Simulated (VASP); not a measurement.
# ScPt (Pm-3m) in VASP: a series of runs

The runs below take ScPt through single point, with r2SCAN+D3(BJ).

Program: VASP 6.6.1. These are calculated values, not measurements. Logs are shortened: lines on timing, memory, paths and dates and some standing lists are left out, and cuts for length are marked.

## (1) The cell of the first run

Symmetry: Pm-3m, No. 221, cubic system. The conventional cell has a = 3.134 Å, b = 3.134 Å, c = 3.134 Å, α = 90.00°, β = 90.00°, γ = 90.00°. Within 3.6 Å of Sc (site symmetry m-3m) lie 8 Pt at 2.71 Å and 6 Sc at 3.13 Å. Within 3.6 Å of Pt (site symmetry m-3m) lie 8 Sc at 2.71 Å and 6 Pt at 3.13 Å.

## (2) Single point, r2SCAN+D3(BJ)

File POSCAR:

```
ScPt
1.0
    3.1335885865      0.0000000000      0.0000000000
    0.0000000000      3.1335885865      0.0000000000
    0.0000000000      0.0000000000      3.1335885865
Sc Pt
1 1
Direct
    0.5000000000      0.5000000000      0.5000000000
    0.0000000000      0.0000000000      0.0000000000
```

File INCAR.step1:

```
PREC = Accurate ; ENCUT = 520
ISMEAR = 1 ; SIGMA = 0.1
LREAL = False ; LASPH = True
NELM = 60 ; NBANDS = 18
GGA = PE ; ALGO = Normal
EDIFF = 1E-4 ; LWAVE = True
LCHARG = False
```

File INCAR.step2:

```
PREC = Accurate ; ENCUT = 520
EDIFF = 1E-6 ; ISMEAR = 1
SIGMA = 0.1 ; LREAL = False
LASPH = True ; NELM = 60
ALGO = Normal ; ISIF = 2
LWAVE = False ; LCHARG = False
METAGGA = R2SCAN ; LMIXTAU = True
IVDW = 12 ; VDW_S6 = 1.0
VDW_S8 = 0.78981345 ; VDW_A1 = 0.49484001
VDW_A2 = 5.73083694 ; NBANDS = 18
ISTART = 1
```

File KPOINTS:

```
regular mesh
0
Gamma
  9 9 9
```

Potentials or basis: VASP PAW PBE potentials, release 64 (Sc_sv, Pt).

Run with:

```bash
$ cat potpaw_PBE.64/Sc_sv/POTCAR potpaw_PBE.64/Pt/POTCAR > POTCAR
$ cp INCAR.step1 INCAR
$ mpirun -np 1 vasp_std > vasp.out
$ cp INCAR.step2 INCAR
$ mpirun -np 1 vasp_std > vasp.out
```

OUTCAR:

```text
PREC = Accurate
   ENCUT = 520
   EDIFF = 1E-6
   ISMEAR = 1
   LREAL = False
   LASPH = True
   NELM = 60
   ISIF = 2
   METAGGA = R2SCAN
   IVDW = 12
   ISTART = 1
 IVDW          = 12

 ion  position               nearest neighbor table
   1  0.500  0.500  0.500-   2 2.71   2 2.71   2 2.71   2 2.71   2 2.71   2 2.71   2 2.71   2 2.71

   2  0.000  0.000  0.000-   1 2.71   1 2.71   1 2.71   1 2.71   1 2.71   1 2.71   1 2.71   1 2.71

  LATTYP: Found a simple cubic cell.
 ALAT       =     3.1335885865

  Lattice vectors:

 A1 = (   3.1335885865,   0.0000000000,   0.0000000000)
 A2 = (   0.0000000000,   3.1335885865,   0.0000000000)
 A3 = (   0.0000000000,   0.0000000000,   3.1335885865)

Analysis of symmetry for initial positions (statically):
=====================================================================
 Subroutine PRICEL returns:
 Original cell was already a primitive cell.

 Routine SETGRP: Setting up the symmetry group for a
 simple cubic supercell.

 Subroutine GETGRP returns: Found 48 space group operations
 (whereof 48 operations were pure point group operations)
 out of a pool of 48 trial point group operations.

The static configuration has the point symmetry O_h .

Analysis of symmetry for dynamics (positions and initial velocities):
=====================================================================
 Subroutine PRICEL returns:
 Original cell was already a primitive cell.

 Routine SETGRP: Setting up the symmetry group for a
 simple cubic supercell.

 Subroutine GETGRP returns: Found 48 space group operations
 (whereof 48 operations were pure point group operations)
 out of a pool of 48 trial point group operations.

The dynamic configuration has the point symmetry O_h .

 Subroutine INISYM returns: Found 48 space group operations
 (whereof 48 operations are pure point group operations),
 and found     1 'primitive' translations

----------------------------------------------------------------------------------------

                                     Primitive cell

  volume of cell :      30.7699

  direct lattice vectors                    reciprocal lattice vectors
     3.133588587  0.000000000  0.000000000     0.319122939  0.000000000  0.000000000
     0.000000000  3.133588587  0.000000000     0.000000000  0.319122939  0.000000000
     0.000000000  0.000000000  3.133588587     0.000000000  0.000000000  0.319122939

  length of vectors
     3.133588587  3.133588587  3.133588587     0.319122939  0.319122939  0.319122939

  position of ions in fractional coordinates (direct lattice)
     0.500000000  0.500000000  0.500000000
     0.000000000  0.000000000  0.000000000

  ion indices of the primitive-cell ions
   primitive index   ion index
                 1           1
                 2           2

----------------------------------------------------------------------------------------

 KPOINTS: regular mesh

Automatic generation of k-mesh.
 Grid dimensions read from file:
 generate k-points for:    9    9    9

 Generating k-lattice:

  Cartesian coordinates                     Fractional coordinates (reciprocal lattice)
     0.035458104  0.000000000  0.000000000     0.111111111  0.000000000  0.000000000
     0.000000000  0.035458104  0.000000000     0.000000000  0.111111111  0.000000000
     0.000000000  0.000000000  0.035458104     0.000000000  0.000000000  0.111111111

  Length of vectors
     0.035458104  0.035458104  0.035458104

  Shift w.r.t. Gamma in fractional coordinates (k-lattice)
     0.000000000  0.000000000  0.000000000

 Subroutine IBZKPT returns following result:
 ===========================================

 Found     35 irreducible k-points:

 Following reciprocal coordinates:
            Coordinates               Weight
  0.000000  0.000000  0.000000      1.000000
  0.111111  0.000000  0.000000      6.000000
  0.222222  0.000000  0.000000      6.000000
  0.333333  0.000000  0.000000      6.000000
  0.444444  0.000000  0.000000      6.000000
  0.111111  0.111111  0.000000     12.000000
[... 16 lines left out ...]
  0.333333  0.333333  0.111111     24.000000
  0.444444  0.333333  0.111111     48.000000
 [... further k-points ...]
   k-points           NKPTS =     35   k-points in BZ     NKDIM =     35   number of bands    NBANDS=     18
   number of dos      NEDOS =    301   number of ions     NIONS =      2
   total plane-waves  NPLWV =  13824
   dimension x,y,z NGX =    24 NGY =   24 NGZ =   24
   dimension x,y,z NGXF=    48 NGYF=   48 NGZF=   48
   ions per type =               1   1
   NGX,Y,Z   is equivalent  to a cutoff of  12.73, 12.73, 12.73 a.u.
   NGXF,Y,Z  is equivalent  to a cutoff of  25.47, 25.47, 25.47 a.u.
 SYSTEM =  unknown system
   PREC   = accura    normal or accurate (medium, high low for compatibility)
   ISTART =      1    job   : 0-new  1-cont  2-samecut
   ICHARG =      0    charge: 1-file 2-atom 10-const
   ISPIN  =      1    spin polarized calculation?
   LNONCOLLINEAR =      F non collinear calculations
   LSORBIT =      F    spin-orbit coupling
   LASPH  =      T    aspherical Exc in radial PAW
   ENCUT  =  520.0 eV  38.22 Ry    6.18 a.u.   5.83  5.83  5.83*2*pi/ulx,y,z
   NELM   =     60;   NELMIN=  2; NELMDL=  0     # of ELM steps
   EDIFF  = 0.1E-05   stopping-criterion for ELM
   LREAL  =      F    real-space projection
   EDIFFG = 0.1E-04   stopping-criterion for IOM
   NSW    =      0    number of steps for IOM
   IBRION =     -1    ionic relax: 0-MD 1-quasi-New 2-CG
   NFREE  =      0    steps in history (QN), initial steepest desc. (CG)
   ISIF   =      2    stress and relaxation
   ISYM   =      2    0-nonsym 1-usesym 2-fastsym
   POTIM  = 0.5000    time-step for ionic-motion
   TEBEG  =    0.0;   TEEND  =   0.0 temperature during run
   PSTRESS=    0.0 pullay stress
   NELECT =      21.0000    total number of electrons
   NUPDOWN=      -1.0000    fix difference up-down
   EMIN   =  10.00;   EMAX   =-10.00  energy-range for DOS
   EFERMI =   0.00;   METHOD = LEGACY
   ISMEAR =     1;   SIGMA  =   0.10  broadening in eV -4-tet -1-fermi 0-gaus
   EFERMI_NEDOS =   21; number of points for ismear=-14 and -15
   IALGO  =     38    algorithm
   IMIX   =      4    mixing-type and parameters
     AMIX     =   0.40;   BMIX     =  1.00
     AMIX_MAG =   1.60;   BMIX_MAG =  1.00
  volume/ion in A,a.u.               =      15.38       103.82
  Fermi-wavevector in a.u.,A,eV,Ry     =   1.441361  2.723776 28.266377  2.077520
  Thomas-Fermi vector in A             =   2.560001
   LORBIT       =      0    0 simple, 1 ext, 2 COOP (PROOUT), +10 PAW based schemes
   METAGGA = R2SCAN    functional components
   LHFCALC =     F    Hartree Fock is set to
   AEXX    =    0.0000 exact exchange contribution
   IVDW    =    12    specifies the selected vdW correction
   LEPSILON=     F    determine dielectric tensor
   LRPA    =     F    only Hartree local field effects (RPA)
 non-spin polarized calculation
 Methfessel and Paxton  Order N= 1 SIGMA  =   0.10
  energy-cutoff  :      520.00
  volume of cell :       30.77
 maximum number of plane-waves:       849
 NGX is ok and might be reduce to    24
   NGX = 11   NGY = 11   NGZ = 11

 number of electron      20.9999998 magnetization

 Free energy of the ion-electron system (eV)
  ---------------------------------------------------
  ext. energy  EPLUGINS =         0.00000000
  ---------------------------------------------------
  free energy    TOTEN  =       -65.09879647 eV

  energy without entropy =      -65.09684973  energy(sigma->0) =      -65.09814755

 E-fermi :   9.5508     XC(G=0): -13.6716

 val. band max:        9.5367682685   @ k =   0.4444   0.0000   0.0000
 cond. band min:       9.5707586011   @ k =   0.4444   0.3333   0.0000
 fundamental gap:      0.0339903325
 Fermi energy:         9.5507579952

 k-point     1 :       0.0000    0.0000    0.0000
  band No.  band energies     occupation
      1     -42.0199      2.00000
      2     -19.5759      2.00000
      3     -19.5759      2.00000
      4     -19.5759      2.00000
      5       0.3797      2.00000
      6       3.1815      2.00000
[... 10 lines left out ...]
     17      18.0780      0.00000
     18      18.0780      0.00000

 k-point     2 :       0.1111    0.0000    0.0000
  band No.  band energies     occupation
      1     -42.0151      2.00000
      2     -19.6233      2.00000
      3     -19.5742      2.00000
      4     -19.5742      2.00000
      5       0.6484      2.00000
      6       3.2780      2.00000
[... 10 lines left out ...]
     17      18.9693      0.00000
     18      18.9693      0.00000

 k-point     3 :       0.2222    0.0000    0.0000
  band No.  band energies     occupation
      1     -42.0029      2.00000
      2     -19.7414      2.00000
      3     -19.5697      2.00000
      4     -19.5697      2.00000
      5       1.3879      2.00000
      6       3.5431      2.00000
[... 10 lines left out ...]
     17      20.8983      0.00000
     18      20.8983      0.00000

 k-point     4 :       0.3333    0.0000    0.0000
  band No.  band energies     occupation
      1     -41.9889      2.00000
      2     -19.8730      2.00000
      3     -19.5646      2.00000
      4     -19.5646      2.00000
      5       2.3509      2.00000
      6       3.8928      2.00000
[... 10 lines left out ...]
     17      23.1858      0.00000
     18      23.1858      0.00000

 k-point     5 :       0.4444    0.0000    0.0000
  band No.  band energies     occupation
      1     -41.9798      2.00000
      2     -19.9573      2.00000
      3     -19.5613      2.00000
      4     -19.5613      2.00000
      5       3.0430      2.00000
      6       4.1614      2.00000
[... 10 lines left out ...]
     17      25.3059      0.00000
     18      25.4175      0.00000

 k-point     6 :       0.1111    0.1111    0.0000
  band No.  band energies     occupation
      1     -42.0104      2.00000
      2     -19.6284      2.00000
      3     -19.6124      2.00000
      4     -19.5720      2.00000
      5       0.9062      2.00000
      6       3.4103      2.00000
[... 10 lines left out ...]
     17      18.2916      0.00000
     18      19.6060      0.00000

 k-point     7 :       0.2222    0.1111    0.0000
  band No.  band energies     occupation
      1     -41.9986      2.00000
      2     -19.7369      2.00000
      3     -19.6118      2.00000
      4     -19.5665      2.00000
      5       1.6083      2.00000
      6       3.6713      2.00000
[... 10 lines left out ...]
     17      19.7889      0.00000
     18      21.2136      0.00000

 k-point     8 :       0.3333    0.1111    0.0000
  band No.  band energies     occupation
      1     -41.9850      2.00000
      2     -19.8647      2.00000
      3     -19.6042      2.00000
      4     -19.5603      2.00000
      5       2.5037      2.00000
      6       4.0022      2.00000
[... 10 lines left out ...]
     17      21.6201      0.00000
     18      23.3084      0.00000
[... 229 lines left out ...]
     17      22.3829      0.00000
     18      23.8556      0.00000

 k-point    20 :       0.2222    0.2222    0.1111
  band No.  band energies     occupation
      1     -41.9835      2.00000
      2     -19.7322      2.00000
      3     -19.7012      2.00000
      4     -19.5998      2.00000
      5       2.4229      2.00000
      6       4.1101      2.00000
[... 10 lines left out ...]
     17      18.5434      0.00000
     18      20.9295      0.00000

 k-point    21 :       0.3333    0.2222    0.1111
  band No.  band energies     occupation
      1     -41.9713      2.00000
      2     -19.8376      2.00000
      3     -19.6997      2.00000
      4     -19.5895      2.00000
      5       3.0564      2.00000
      6       4.2975      2.00000
[... 10 lines left out ...]
     17      19.4191      0.00000
     18      22.1923      0.00000

 k-point    22 :       0.4444    0.2222    0.1111
  band No.  band energies     occupation
      1     -41.9632      2.00000
      2     -19.9133      2.00000
      3     -19.6909      2.00000
      4     -19.5826      2.00000
      5       3.4547      2.00000
      6       4.2701      2.00000
[... 10 lines left out ...]
     17      20.3859      0.00000
     18      23.3396      0.00000

 k-point    23 :       0.3333    0.3333    0.1111
  band No.  band energies     occupation
      1     -41.9600      2.00000
      2     -19.8250      2.00000
      3     -19.8018      2.00000
      4     -19.5773      2.00000
      5       3.2631      2.00000
      6       4.0547      2.00000
[... 10 lines left out ...]
     17      18.4020      0.00000
     18      22.6514      0.00000

 k-point    24 :       0.4444    0.3333    0.1111
  band No.  band energies     occupation
      1     -41.9526      2.00000
      2     -19.8860      2.00000
      3     -19.7984      2.00000
      4     -19.5692      2.00000
      5       3.3462      2.00000
      6       3.7929      2.00000
[... 10 lines left out ...]
     17      18.5841      0.00000
     18      21.9729      0.00000

 [... further k-points ...]

------------------------ aborting loop because EDIFF is reached ----------------------------------------

 Edisp (eV)   -0.65241

 E8    (eV) :    -0.2467

  FORCE on cell =-STRESS in cart. coord.  units (eV):
  Direction    XX          YY          ZZ          XY          YZ          ZX
  --------------------------------------------------------------------------------------
  -------------------------------------------------------------------------------------
  Total       5.16622     5.16622     5.16622     0.00000     0.00000     0.00000
  in kB     269.00305   269.00305   269.00305     0.00000     0.00000     0.00000
  external pressure =      269.00 kB  Pullay stress =        0.00 kB

 VOLUME and BASIS-vectors are now :
 -----------------------------------------------------------------------------
  energy-cutoff  :      520.00
  volume of cell :       30.77
      direct lattice vectors                 reciprocal lattice vectors
     3.133588587  0.000000000  0.000000000     0.319122939  0.000000000  0.000000000
     0.000000000  3.133588587  0.000000000     0.000000000  0.319122939  0.000000000
     0.000000000  0.000000000  3.133588587     0.000000000  0.000000000  0.319122939

 POSITION                                       TOTAL-FORCE (eV/Angst)
 -----------------------------------------------------------------------------------
      1.56679      1.56679      1.56679         0.000000      0.000000      0.000000
      0.00000      0.00000      0.00000         0.000000      0.000000      0.000000
 -----------------------------------------------------------------------------------
    total drift:                                0.000000      0.000000     -0.000000

  FREE ENERGIE OF THE ION-ELECTRON SYSTEM (eV)
  ---------------------------------------------------
  free  energy   TOTEN  =       -65.7512069615 eV

  energy  without entropy=      -65.7492602292  energy(sigma->0) =      -65.75055805
```

It took 93 s on 1 thread of Intel Xeon 8259CL, shared host; peak memory 0.17 GiB.

What came out:

```
Free energy                : -65.7512 eV
Pressure                   : 26.9 GPa
Band gap on the k mesh     : zero (an odd number of electrons rules out a gap without spin polarisation)
Dispersion energy per atom : -0.326 eV
```

Levels at points of the mesh, in eV from the Fermi level:
```
           k point  band 7  band 8  band 9  band 10  band 11  band 12  band 13  band 14
(0.00, 0.00, 0.00)   -6.37   -3.30   -3.30    -3.30     2.00     2.00     4.33     4.33
```

Caveat: the cell stands under pressure; the PAW data sets were made with another functional, which shifts forces and pressure a little; spin-orbit coupling is left out, which moves the levels of the heavy elements.

[end of part 1 of 3]
